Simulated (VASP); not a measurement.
# LiPb (R-3m) in VASP: single point with PBEsol

Aim: the single point of LiPb with PBEsol.

Everything below comes from runs of VASP 6.6.1. Logs are shortened: lines on timing, memory, paths and dates and some standing lists are left out, and cuts for length are marked.

### Step 1. The cell of the first run

It takes space group R-3m (No. 166, trigonal). The conventional cell has a = 5.055 Å, b = 5.055 Å, c = 6.022 Å, α = 90.00°, β = 90.00°, γ = 120.00°. Within 4.0 Å of Li (site symmetry -3m) lie 8 Pb at 3.01 to 3.09 Å and 6 Li at 3.54 Å. Pb (site symmetry -3m) has 8 Li at 3.01 to 3.09 Å and 6 Pb at 3.54 Å within 4.0 Å.

### Step 2. Single point, PBEsol

Input file INCAR:

```
SYSTEM = LiPb
PREC = Accurate
ENCUT = 520
EDIFF = 1E-6
ISMEAR = 0
SIGMA = 0.15
LREAL = .False.
LASPH = .True.
NELM = 60
ALGO = Fast
ISIF = 2
LWAVE = .False.
LCHARG = .False.
GGA = PS
NBANDS = 16
```

Input file KPOINTS:

```
Automatic mesh
0
Gamma
  18 18 18
  0 0 0
```

Input file POSCAR:

```
LiPb
1.0
    2.5276620671      1.4593463749      2.0072920944
   -2.5276620671      1.4593463749      2.0072920944
    0.0000000000     -2.9186927498      2.0072920944
Li Pb
1 1
Direct
    0.5000000000      0.5000000000      0.5000000000
    0.0000000000      0.0000000000      0.0000000000
```

Potentials or basis: VASP PAW PBE potentials, release 64 (Li_sv, Pb_d).

On the command line:

```console
$ cat potpaw_PBE.64/Li_sv/POTCAR potpaw_PBE.64/Pb_d/POTCAR > POTCAR
$ mpirun -np 1 vasp_std > vasp.out
```

OUTCAR:

```text
SYSTEM = LiPb
   PREC = Accurate
   ENCUT = 520
   EDIFF = 1E-6
   ISMEAR = 0
   LREAL = .False.
   LASPH = .True.
   NELM = 60
   ISIF = 2
   GGA = PS

 ion  position               nearest neighbor table
   1  0.500  0.500  0.500-   2 3.01   2 3.01   2 3.09   2 3.09   2 3.09   2 3.09   2 3.09   2 3.09

   2  0.000  0.000  0.000-   1 3.01   1 3.01   1 3.09   1 3.09   1 3.09   1 3.09   1 3.09   1 3.09

  LATTYP: Found a trigonal (rhomboedric) cell.
 ALAT       =     3.5423140628
 COS(alpha) =    -0.0183425514

  Lattice vectors:

 A1 = (   2.5276620671,   1.4593463749,   2.0072920944)
 A2 = (  -2.5276620671,   1.4593463749,   2.0072920944)
 A3 = (   0.0000000000,  -2.9186927498,   2.0072920944)

Analysis of symmetry for initial positions (statically):
=====================================================================
 Subroutine PRICEL returns:
 Original cell was already a primitive cell.

 Routine SETGRP: Setting up the symmetry group for a
 trigonal (rhombohedral) supercell.

 Subroutine GETGRP returns: Found 12 space group operations
 (whereof 12 operations were pure point group operations)
 out of a pool of 12 trial point group operations.

The static configuration has the point symmetry D_3d.

Analysis of symmetry for dynamics (positions and initial velocities):
=====================================================================
 Subroutine PRICEL returns:
 Original cell was already a primitive cell.

 Routine SETGRP: Setting up the symmetry group for a
 trigonal (rhombohedral) supercell.

 Subroutine GETGRP returns: Found 12 space group operations
 (whereof 12 operations were pure point group operations)
 out of a pool of 12 trial point group operations.

The dynamic configuration has the point symmetry D_3d.

 Subroutine INISYM returns: Found 12 space group operations
 (whereof 12 operations are pure point group operations),
 and found     1 'primitive' translations

----------------------------------------------------------------------------------------

                                     Primitive cell

  volume of cell :      44.4262

  direct lattice vectors                    reciprocal lattice vectors
     2.527662067  1.459346375  2.007292094     0.197811253  0.114206380  0.166061200
    -2.527662067  1.459346375  2.007292094    -0.197811253  0.114206380  0.166061200
     0.000000000 -2.918692750  2.007292094     0.000000000 -0.228412760  0.166061200

  length of vectors
     3.542314063  3.542314063  3.542314063     0.282398143  0.282398143  0.282398143
[... 81 lines left out ...]
   EDIFF  = 0.1E-05   stopping-criterion for ELM
   LREAL  =      F    real-space projection
   EDIFFG = 0.1E-04   stopping-criterion for IOM
   NSW    =      0    number of steps for IOM
   IBRION =     -1    ionic relax: 0-MD 1-quasi-New 2-CG
   NFREE  =      0    steps in history (QN), initial steepest desc. (CG)
   ISIF   =      2    stress and relaxation
   ISYM   =      2    0-nonsym 1-usesym 2-fastsym
   POTIM  = 0.5000    time-step for ionic-motion
   TEBEG  =    0.0;   TEEND  =   0.0 temperature during run
   PSTRESS=    0.0 pullay stress
   NELECT =      17.0000    total number of electrons
   NUPDOWN=      -1.0000    fix difference up-down
   EMIN   =  10.00;   EMAX   =-10.00  energy-range for DOS
   EFERMI =   0.00;   METHOD = LEGACY
   ISMEAR =     0;   SIGMA  =   0.15  broadening in eV -4-tet -1-fermi 0-gaus
   EFERMI_NEDOS =   21; number of points for ismear=-14 and -15
   IALGO  =     68    algorithm
   IMIX   =      4    mixing-type and parameters
     AMIX     =   0.40;   BMIX     =  1.00
     AMIX_MAG =   1.60;   BMIX_MAG =  1.00
  volume/ion in A,a.u.               =      22.21       149.90
  Fermi-wavevector in a.u.,A,eV,Ry     =   1.188533  2.246002 19.219749  1.412612
  Thomas-Fermi vector in A             =   2.324661
   LORBIT       =      0    0 simple, 1 ext, 2 COOP (PROOUT), +10 PAW based schemes
   GGA     = PS    functional components
   LHFCALC =     F    Hartree Fock is set to
   AEXX    =    0.0000 exact exchange contribution
   IVDW    =     0    specifies the selected vdW correction
   LEPSILON=     F    determine dielectric tensor
   LRPA    =     F    only Hartree local field effects (RPA)
 non-spin polarized calculation
 RMM-DIIS sequential band-by-band and
 Gauss-broadening in eV      SIGMA  =   0.15
  energy-cutoff  :      520.00
  volume of cell :       44.43
 maximum number of plane-waves:      1217
   NGX = 13   NGY = 13   NGZ = 13

 number of electron      17.0000019 magnetization

 Free energy of the ion-electron system (eV)
  ---------------------------------------------------
  ext. energy  EPLUGINS =         0.00000000
  ---------------------------------------------------
  free energy    TOTEN  =        -6.55335765 eV

  energy without entropy =       -6.54581950  energy(sigma->0) =       -6.54958858

 E-fermi :   5.3875     XC(G=0):  -9.5556

 val. band max:        5.3812332436   @ k =   0.4444   0.2778   0.2778
 cond. band min:       5.3890769522   @ k =   0.1667   0.0000   0.0000
 fundamental gap:      0.0078437087
 Fermi energy:         5.3874543080

 k-point     1 :       0.0000    0.0000    0.0000
  band No.  band energies     occupation
      1     -40.6088      2.00000
      2     -11.4219      2.00000
      3     -11.4219      2.00000
      4     -11.1814      2.00000
      5     -11.1771      2.00000
      6     -11.1771      2.00000
[... 433 lines left out ...]
      3     -11.3297      2.00000
      4     -11.2140      2.00000
      5     -11.2095      2.00000
      6     -11.1779      2.00000
[... 8 lines left out ...]
     15      15.8270      0.00000
     16      17.0225      0.00000

 [... further k-points ...]

------------------------ aborting loop because EDIFF is reached ----------------------------------------

  FORCE on cell =-STRESS in cart. coord.  units (eV):
  Direction    XX          YY          ZZ          XY          YZ          ZX
  --------------------------------------------------------------------------------------
  -------------------------------------------------------------------------------------
  Total       -0.3481169     -0.3481169     -0.0849377     -0.0000000      0.0000000     -0.0000000
  in kB      -12.5544137    -12.5544137     -3.0631739     -0.0000000      0.0000000     -0.0000000
  external PRESSURE =      -9.3906671 kB  Pullay stress =       0.0000000 kB

 VOLUME and BASIS-vectors are now :
 -----------------------------------------------------------------------------
  energy-cutoff  :      520.00
  volume of cell :       44.43
      direct lattice vectors                 reciprocal lattice vectors
     2.527662067  1.459346375  2.007292094     0.197811253  0.114206380  0.166061200
    -2.527662067  1.459346375  2.007292094    -0.197811253  0.114206380  0.166061200
     0.000000000 -2.918692750  2.007292094     0.000000000 -0.228412760  0.166061200

 POSITION                                       TOTAL-FORCE (eV/Angst)
 -----------------------------------------------------------------------------------
      0.00000      0.00000      3.01094        -0.000000     -0.000000     -0.000000
      0.00000      0.00000      0.00000         0.000000      0.000000      0.000000
 -----------------------------------------------------------------------------------
    total drift:                               -0.000000     -0.000000      0.000000

  FREE ENERGIE OF THE ION-ELECTRON SYSTEM (eV)
  ---------------------------------------------------
  free  energy   TOTEN  =        -6.5533576512 eV

  energy  without entropy=       -6.5458195024  energy(sigma->0) =       -6.54958858
```

It took 4.5 min on 1 thread of Intel Xeon Platinum 8488C (Sapphire Rapids), shared host; peak memory 0.46 GiB.

What came out:

* Free energy: -6.5534 eV
* Band gap on the k mesh: zero (an odd number of electrons rules out a gap without spin polarisation)

Caveat: the cutoff is under 1.25 times the usual one of these potentials, so pressure, stress and relaxed cells hold a basis-set (Pulay) error; the PAW data sets were made with another functional, which shifts forces and pressure a little; spin-orbit coupling is left out, which moves the levels of the heavy elements.
